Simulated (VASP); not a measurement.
Mo2C, 12 atoms in the cell. It takes space group Pbcn (No. 60, orthorhombic). The conventional cell has a = 4.709 Å, b = 6.006 Å, c = 5.178 Å, α = 90.00°, β = 90.00°, γ = 90.00°. Around Mo (site symmetry 1) lie 3 C at 2.08 to 2.11 Å. C (site symmetry 2) has 6 Mo at 2.08 to 2.11 Å as nearest neighbours. 

```yaml
Program: VASP 6.6.1
Task: relaxation of cell and atoms
Functional: PBEsol
Potentials_or_basis: VASP PAW PBE potentials, release 64 (Mo_sv, C)
Cutoff: 600 eV
k_mesh: 8 × 6 × 8
Occupations: methfessel-paxton, width 0.1 eV
Spin: no spin polarisation
Further_INCAR_settings: ALGO = Normal; EDIFF = 1e-07; IBRION = 2; EDIFFG = -0.005; NSW = 90; ISIF = 3
```

Potentials or basis: VASP PAW PBE potentials, release 64 (Mo_sv, C).

The run is started by

```bash
$ cat potpaw_PBE.64/Mo_sv/POTCAR potpaw_PBE.64/C/POTCAR > POTCAR
$ mpirun -np 4 vasp_std > vasp.out
```

Hardware: 4 MPI ranks on Intel(R) Xeon(R) Platinum 8488C (Sapphire Rapids), with other jobs on the host.

Problem. Estimate the wall time of this run.

Solution. It took 9.8 min on 4 MPI ranks on Intel(R) Xeon(R) Platinum 8488C (Sapphire Rapids), on a shared host, peak memory 0.93 GiB a rank. Counts: scf iterations 31, k points 100, ion steps 3.
